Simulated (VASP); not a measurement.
## TiZn3: single point with RPBE

The system is TiZn3.

```
CELL_PARAMETERS angstrom
3.88083 0.00000 0.00000
0.00000 3.88083 0.00000
0.00000 0.00000 3.88083
ATOMIC_POSITIONS crystal
Zn 0.50000 0.00000 0.50000
Zn 0.50000 0.50000 0.00000
Zn 0.00000 0.50000 0.50000
Ti 0.00000 0.00000 0.00000
```

The cell comes from a database or a generator and needn't be the stable form of this composition.

| Quantity | Value |
| --- | --- |
| Program | VASP 6.6.1 |
| Task | single point |
| Functional | RPBE |
| Potentials or basis | VASP PAW PBE potentials, release 64 (Zn, Ti_pv) |
| Cutoff | 520 eV |
| k mesh | 7 × 7 × 7 |
| Occupations | gaussian, width 0.05 eV |
| Spin | no spin polarisation |
| Further INCAR settings | ALGO = Fast; EDIFF = 1e-06; NBANDS = 31 |

```json
{
  "Pressure": "7.2 GPa",
  "Band gap on the k mesh": "none (metal or under the smearing width)"
}
```

Levels at points of the mesh, in eV from the Fermi level:
| k point | band 20 | band 21 | band 22 | band 23 | band 24 | band 25 | band 26 | band 27 |
| --- | --- | --- | --- | --- | --- | --- | --- | --- |
| (0.00, 0.00, 0.00) | -0.73 | -0.73 | 0.22 | 0.22 | 0.22 | 1.55 | 1.55 | 1.55 |

Wall time 19 s on 1 thread of Intel(R) Xeon(R) 6975P-C (Granite Rapids) (shared host), peak memory 0.17 GiB.

Caveat: the PAW data sets were made with another functional, which shifts forces and pressure a little.
